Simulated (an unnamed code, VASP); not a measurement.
# MgCO3 (Magnesite) in two plane-wave programs, part 2 of 2

One calculation is typed for both programs; each brings its own data sets. How far apart do they land? The cell is taken from a series of runs on this material, whose earlier steps may have relaxed, scaled, displaced or heated it; both programs get it as it stands.

VASP 6.6.1 and the unnamed code, in part a development build.

So far: Starting point; the unnamed code: relaxation of cell and atoms, PBEsol.

### Step 3. VASP: relaxation of cell and atoms, PBEsol

Level of this step: PBEsol; plane waves and PAW (Mg, O, C) (VASP).

The same cell, functional and mesh now go to VASP, with its own data sets.

Lines of VASP's logs that name or quote its potential files are left out.

The input, INCAR:

```
SYSTEM = MgCO3
PREC = Accurate
ENCUT = 600
EDIFF = 1E-07
NELM = 120
ISMEAR = 0
SIGMA = 0.01
LREAL = .FALSE.
ALGO = Normal
GGA = PS
NBANDS = 34
LORBIT = 11
LWAVE = .FALSE.
LCHARG = .FALSE.
ISIF = 3
IBRION = 2
NSW = 80
EDIFFG = -0.005
LASPH = .TRUE.
GGA_COMPAT = .FALSE.
NELMIN = 4
KPAR = 2
```

The input, POSCAR:

```
MgCO3
1.0
    2.3165000000      1.3374320000      5.0053330000
   -2.3165000000      1.3374320000      5.0053330000
    0.0000000000     -2.6748640000      5.0053330000
Mg O C
2 6 2
Direct
    0.0000000000      0.0000000000      0.0000000000
    0.5000000333      0.5000000333      0.5000000333
    0.5275998843      0.2500000569      0.9724001088
    0.2499999764      0.9724001490      0.5275999245
    0.9723999735      0.5276000598      0.2500000166
    0.4724001823      0.7500000097      0.0275999578
    0.7500000902      0.0275999176      0.4724001421
    0.0276000931      0.4724000068      0.7500000499
    0.2500000166      0.2500000166      0.2500000166
    0.7500000499      0.7500000499      0.7500000499
```

The input, KPOINTS:

```
Automatic mesh
0
Gamma
5 5 5
0 0 0
```

Potentials, in the order of the species: Mg, O and C (PBE family, release 64).

On the command line:

```bash
$ mpirun -np 2 vasp_std
```

Numbers of over 12 decimals in the logs are rounded to 6 here.

What it wrote:

```text
[banner, memory and clock lines left out]
running    2 mpi-ranks, on    1 nodes
 distrk:  each k-point on    1 cores,    2 groups
 distr:  one band on    1 cores,    1 groups

 POSCAR found type information on POSCAR MgO C
 POSCAR found :  3 types and      10 ions
|                                                                             |
|               ----> ADVICE to this user running VASP <----                  |
|                                                                             |
|     You enforced a specific xc type in the INCAR file but a different       |
|     [... a line on the potential file left out ...]
|     I HOPE YOU KNOW WHAT YOU ARE DOING!                                     |
|                                                                             |

 LDA part: xc-table for (Slater+PW92), standard interpolation
 POSCAR, INCAR and KPOINTS ok, starting setup
 FFT: planning ... GRIDC
 FFT: planning ... GRID_SOFT
 FFT: planning ... GRID
 WAVECAR not read
 entering main loop
       N       E                     dE             d eps       ncg     rms          rms(c)
DAV:   1     0.278959044649E+03    0.27896E+03   -0.28137E+04  1316   0.150E+03
DAV:   2    -0.645247134745E+02   -0.34348E+03   -0.33129E+03  1670   0.317E+02
DAV:   3    -0.806080389904E+02   -0.16083E+02   -0.16000E+02  1646   0.717E+01
DAV:   4    -0.807509865132E+02   -0.14295E+00   -0.14283E+00  1600   0.744E+00
DAV:   5    -0.807530398067E+02   -0.20533E-02   -0.20528E-02  1612   0.873E-01    0.163E+01
DAV:   6    -0.751381025835E+02    0.56149E+01   -0.19103E+01  1524   0.244E+01    0.607E+00
DAV:   7    -0.750296101530E+02    0.10849E+00   -0.88550E-01  1602   0.527E+00    0.353E+00
DAV:   8    -0.749909453566E+02    0.38665E-01   -0.24177E-01  1604   0.287E+00    0.673E-01
DAV:   9    -0.749847225030E+02    0.62229E-02   -0.36001E-02  1588   0.115E+00    0.253E-01
DAV:  10    -0.749854072989E+02   -0.68480E-03   -0.44536E-03  1616   0.407E-01    0.646E-02
DAV:  11    -0.749855610122E+02   -0.15371E-03   -0.21679E-04  1406   0.103E-01    0.990E-03
DAV:  12    -0.749855622495E+02   -0.12373E-05   -0.23035E-05  1670   0.305E-02    0.560E-03
DAV:  13    -0.749855636257E+02   -0.13762E-05   -0.29775E-06  1466   0.106E-02    0.212E-03
DAV:  14    -0.749855635007E+02    0.12502E-06   -0.27029E-07  1364   0.345E-03    0.489E-04
DAV:  15    -0.749855635006E+02    0.13461E-09   -0.33327E-08   812   0.115E-03
   1 F= -.74985564E+02 E0= -.74985564E+02  d E =-.749856E+02
[... from here on, the cycles between the ionic steps are left out ...]
   2 F= -.74881297E+02 E0= -.74881297E+02  d E =0.104267E+00
   3 F= -.74994542E+02 E0= -.74994542E+02  d E =-.897835E-02
   4 F= -.74994544E+02 E0= -.74994544E+02  d E =-.898075E-02
   5 F= -.74996331E+02 E0= -.74996331E+02  d E =-.178720E-02
   6 F= -.74997107E+02 E0= -.74997107E+02  d E =-.256266E-02
   7 F= -.74997560E+02 E0= -.74997560E+02  d E =-.453501E-03
   8 F= -.74997715E+02 E0= -.74997715E+02  d E =-.608496E-03
   9 F= -.74997720E+02 E0= -.74997720E+02  d E =-.613167E-03
  10 F= -.74997302E+02 E0= -.74997302E+02  d E =0.418257E-03
 trial-energy change:    0.000418  1 .order    0.000421   -0.000219    0.001060
 step:   0.2197(harm=  0.2177)  dis= 0.00029  next Energy=   -74.997739 (dE=-0.190E-04)
 bond charge predicted
       N       E                     dE             d eps       ncg     rms          rms(c)
DAV:   1    -0.749976354388E+02   -0.33366E-03   -0.60849E-02  1396   0.155E+00    0.602E-02
DAV:   2    -0.749977586761E+02   -0.12324E-03   -0.14705E-03  1590   0.222E-01    0.357E-02
DAV:   3    -0.749977419095E+02    0.16767E-04   -0.23620E-05  1622   0.357E-02    0.200E-02
DAV:   4    -0.749977391371E+02    0.27724E-05   -0.12463E-05  1596   0.222E-02    0.744E-03
DAV:   5    -0.749977390737E+02    0.63380E-07   -0.11578E-06  1512   0.691E-03    0.153E-03
DAV:   6    -0.749977390494E+02    0.24325E-07   -0.90550E-08   824   0.182E-03
  11 F= -.74997739E+02 E0= -.74997739E+02  d E =-.189731E-04
 curvature:  -0.14 expect dE=-0.139E-06 dE for cont linesearch -0.537E-09
 trial: gam=-0.00296 g(F)=  0.933E-07 g(S)=  0.866E-06 ort = 0.922E-06 (trialstep = 0.106E+01)
 search vector abs. value=  0.956E-06
 reached required accuracy - stopping structural energy minimisation
```

OUTCAR, selected parts (step 3):

```text
ion  position               nearest neighbor table
   1  0.000  0.000  0.000-   5 2.10   4 2.10   3 2.10   8 2.10   7 2.10   6 2.10
   2  0.500  0.500  0.500-   5 2.10   8 2.10   6 2.10   3 2.10   7 2.10   4 2.10
   3  0.528  0.250  0.972-   9 1.29   2 2.10   1 2.10
   4  0.250  0.972  0.528-   9 1.29   1 2.10   2 2.10
   5  0.972  0.528  0.250-   9 1.29   2 2.10   1 2.10
   6  0.472  0.750  0.028-  10 1.29   2 2.10   1 2.10
   7  0.750  0.028  0.472-  10 1.29   2 2.10   1 2.10
   8  0.028  0.472  0.750-  10 1.29   2 2.10   1 2.10
   9  0.250  0.250  0.250-   3 1.29   4 1.29   5 1.29
  10  0.750  0.750  0.750-   6 1.29   7 1.29   8 1.29

  LATTYP: Found a trigonal (rhomboedric) cell.
 ALAT       =     5.6752317173
 COS(alpha) =     0.6667827683

 Subroutine GETGRP returns: Found 12 space group operations
 (whereof  6 operations were pure point group operations)

The static configuration has the point symmetry S_6 .
 The point group associated with its full space group is D_3d.

 Found     19 irreducible k-points:

   k-points           NKPTS =     19   k-points in BZ     NKDIM =     19   number of bands    NBANDS=     34

   dimension x,y,z NGX =    48 NGY =   48 NGZ =   48
   dimension x,y,z NGXF=    96 NGYF=   96 NGZF=   96

   ENCUT  =  600.0 eV  44.10 Ry    6.64 a.u.  11.33 11.33 11.33*2*pi/ulx,y,z

   NELECT =      48.0000    total number of electrons

 k-points in reciprocal lattice and weights: Automatic mesh
   0.00000000  0.00000000  0.00000000       0.008
   0.20000000 -0.00000000  0.00000000       0.048
   0.40000000  0.00000000  0.00000000       0.048
   0.20000000  0.20000000  0.00000000       0.048
   0.40000000  0.20000000  0.00000000       0.096
  -0.40000000  0.20000000  0.00000000       0.096
  -0.20000000  0.20000000  0.00000000       0.048
   0.40000000  0.40000000  0.00000000       0.048
  -0.40000000  0.40000000  0.00000000       0.048
[...]
0.40000000  0.40000000  0.40000000       0.016
  -0.40000000  0.40000000  0.40000000       0.048

 average (electrostatic) potential at core
       1 -36.1258       2 -36.1258       3 -72.0563       4 -72.0563       5 -72.0563
       6 -72.0563       7 -72.0563       8 -72.0563       9 -54.5139      10 -54.5139

 E-fermi :   2.0912

 k-point     1 :       0.0000    0.0000    0.0000
  band No.  band energies     occupation
    ...
     20       0.5656      2.00000
     21       0.5656      2.00000
     22       1.1019      2.00000
     23       1.6016      2.00000
     24       1.6016      2.00000
     25       7.3153      0.00000
     26       7.8293      0.00000
     27       8.1998      0.00000
     28      12.5532      0.00000
     29      14.4719      0.00000
    ...

 k-point     2 :       0.2000   -0.0000    0.0000
  band No.  band energies     occupation
    ...
     20       0.3608      2.00000
     21       0.7354      2.00000
     22       1.2806      2.00000
     23       1.4228      2.00000
     24       1.5452      2.00000
     25       7.3874      0.00000
     26       7.8106      0.00000
     27       8.8932      0.00000
     28      12.9739      0.00000
     29      13.4943      0.00000
    ...

 k-point     3 :       0.4000    0.0000    0.0000
  band No.  band energies     occupation
    ...
     20       0.4858      2.00000
     21       0.9457      2.00000
     22       0.9738      2.00000
     23       1.7729      2.00000
     24       1.8470      2.00000
     25       7.5927      0.00000
     26       7.7474      0.00000
     27      10.3122      0.00000
     28      11.8822      0.00000
     29      12.6318      0.00000
    ...

  Total        0.0045695      0.0045695      0.0117353      0.0000000     -0.0000000      0.0000000
  in kB        0.0790926      0.0790926      0.2031246      0.0000000     -0.0000000      0.0000000
  external PRESSURE =       0.1204366 kB  Pullay stress =       0.0000000 kB

  energy-cutoff  :      600.00
  volume of cell :       92.56
      direct lattice vectors                 reciprocal lattice vectors
     2.322307698  1.340785076  4.954624991     0.215303080  0.124305282  0.067277207
    -2.322307698  1.340785076  4.954624991    -0.215303080  0.124305282  0.067277207
    -0.000000000 -2.681570153  4.954624991     0.000000000 -0.248610563  0.067277207

 POSITION                                       TOTAL-FORCE (eV/Angst)
 -----------------------------------------------------------------------------------
      0.00000      0.00000      0.00000         0.000000      0.000000     -0.000000
     -0.00000      0.00000      7.43194         0.000000      0.000000     -0.000000
      0.64618     -1.56235      8.67059        -0.000284     -0.000492      0.000000
     -1.67612      0.22156      8.67059        -0.000284      0.000492      0.000000
      1.02994      1.34079      8.67059         0.000568      0.000000      0.000000
     -0.64618      1.56235      6.19328         0.000284      0.000492     -0.000000
      1.67612     -0.22156      6.19328         0.000284     -0.000492     -0.000000
     -1.02994     -1.34079      6.19328        -0.000568      0.000000      0.000000
     -0.00000      0.00000      3.71597         0.000000      0.000000      0.000000
     -0.00000      0.00000     11.14791         0.000000      0.000000     -0.000000
 -----------------------------------------------------------------------------------
    total drift:                               -0.000131     -0.000000     -0.004592

  FREE ENERGIE OF THE ION-ELECTRON SYSTEM (eV)
  ---------------------------------------------------
  free  energy   TOTEN  =       -74.9977390494 eV

  energy  without entropy=      -74.9977390494  energy(sigma->0) =      -74.99773905

 reached required accuracy - stopping structural energy minimisation

 total charge
# of ion       s       p       d       tot
------------------------------------------
    1        0.128   0.151   0.065   0.345
    2        0.128   0.151   0.065   0.345
    3        1.554   3.625   0.000   5.179
    4        1.554   3.625   0.000   5.179
    5        1.554   3.625   0.000   5.179
    6        1.554   3.625   0.000   5.179
    7        1.554   3.625   0.000   5.179
    8        1.554   3.625   0.000   5.179
    9        0.848   1.697   0.000   2.545
   10        0.848   1.697   0.000   2.545
--------------------------------------------------
tot         11.278  25.445   0.130  36.853

[... 3 further parts left out ...]
```

CONTCAR:

```
MgCO3
   1.00000000000000
     2.3223076975223709    1.3407850764900615    4.9546249905414488
    -2.3223076975223709    1.3407850764900615    4.9546249905414488
    -0.0000000000000000   -2.6815701529801230    4.9546249905414488
  Mg              O               C
     2     6     2
Direct
     0.0000000000000000    0.0000000000000000    0.0000000000000000
     0.5000000332999974    0.5000000332999974    0.5000000332999974
     0.5282510556036929    0.2500000569020319    0.9717489374942794
     0.2499999763979656    0.9717489776963116    0.5282510958057252
     0.9717488021983454    0.5282512311016592    0.2500000165999978
     0.4717490109963090    0.7500000096979701    0.0282511291057226
     0.7500000902020293    0.0282510889036904    0.4717489707942768
     0.0282512644016564    0.4717488354983430    0.7500000499000024
     0.2500000165999978    0.2500000165999978    0.2500000165999978
     0.7500000499000024    0.7500000499000024    0.7500000499000024
```

### Step 4. Differences

Known differences besides the potentials themselves: fixed occupations in the unnamed code, narrow Gaussian smearing in VASP; the data sets hold 64 valence electrons in the unnamed code (on its PAW soft_1 files) and 48 in VASP; the cutoff is 420 eV in the unnamed code and 600 eV in VASP; the unnamed code makes its cores anew for this functional, VASP keeps those of its PBE data sets; the unnamed code adds a Pulay correction to the stress that steers its cell, VASP none. Total energies have different zeros and are not compared.

Compared:

| quantity | unnamed code | VASP | difference |
| --- | --- | --- | --- |
| volume (Å³) | 93.16 | 92.56 | +0.65 % |
| edge a after relaxation, in the typed setting (Å) | 5.655 | 5.634 | +0.38 % |

### Step 5. Results

```yaml
difference_in_volume_relaxation_of_cell_and_atoms_pbesol: 0.65 %
```

The difference in volume is 0.65 % (relaxation of cell and atoms, PBEsol), within the 1.2 % picked in this series as the mark of a large difference, as far as the stopping tolerances let one tell. The data sets hold unlike numbers of valence electrons (64 in the unnamed code and 48 in VASP), so part of the differences may come from the potentials. Such differences can come from data sets, numerical settings and the points named under the comparisons, not from the functional's error against experiment.

[Lines on the potential files, build, host, timing and source positions are cut from VASP's logs without a mark.]

[Logs are printed without paths, hosts, clocks, repeated set-up lines and the standing remarks that a program may print on its own settings, such as how far it seeks lower states.]

[Hosts, paths, dates, database ids (printed as entryN), source tags and the programs' standing remarks are cut or masked in the printed files.]

[VASP runs that did not converge can be left out without a line of their own.]
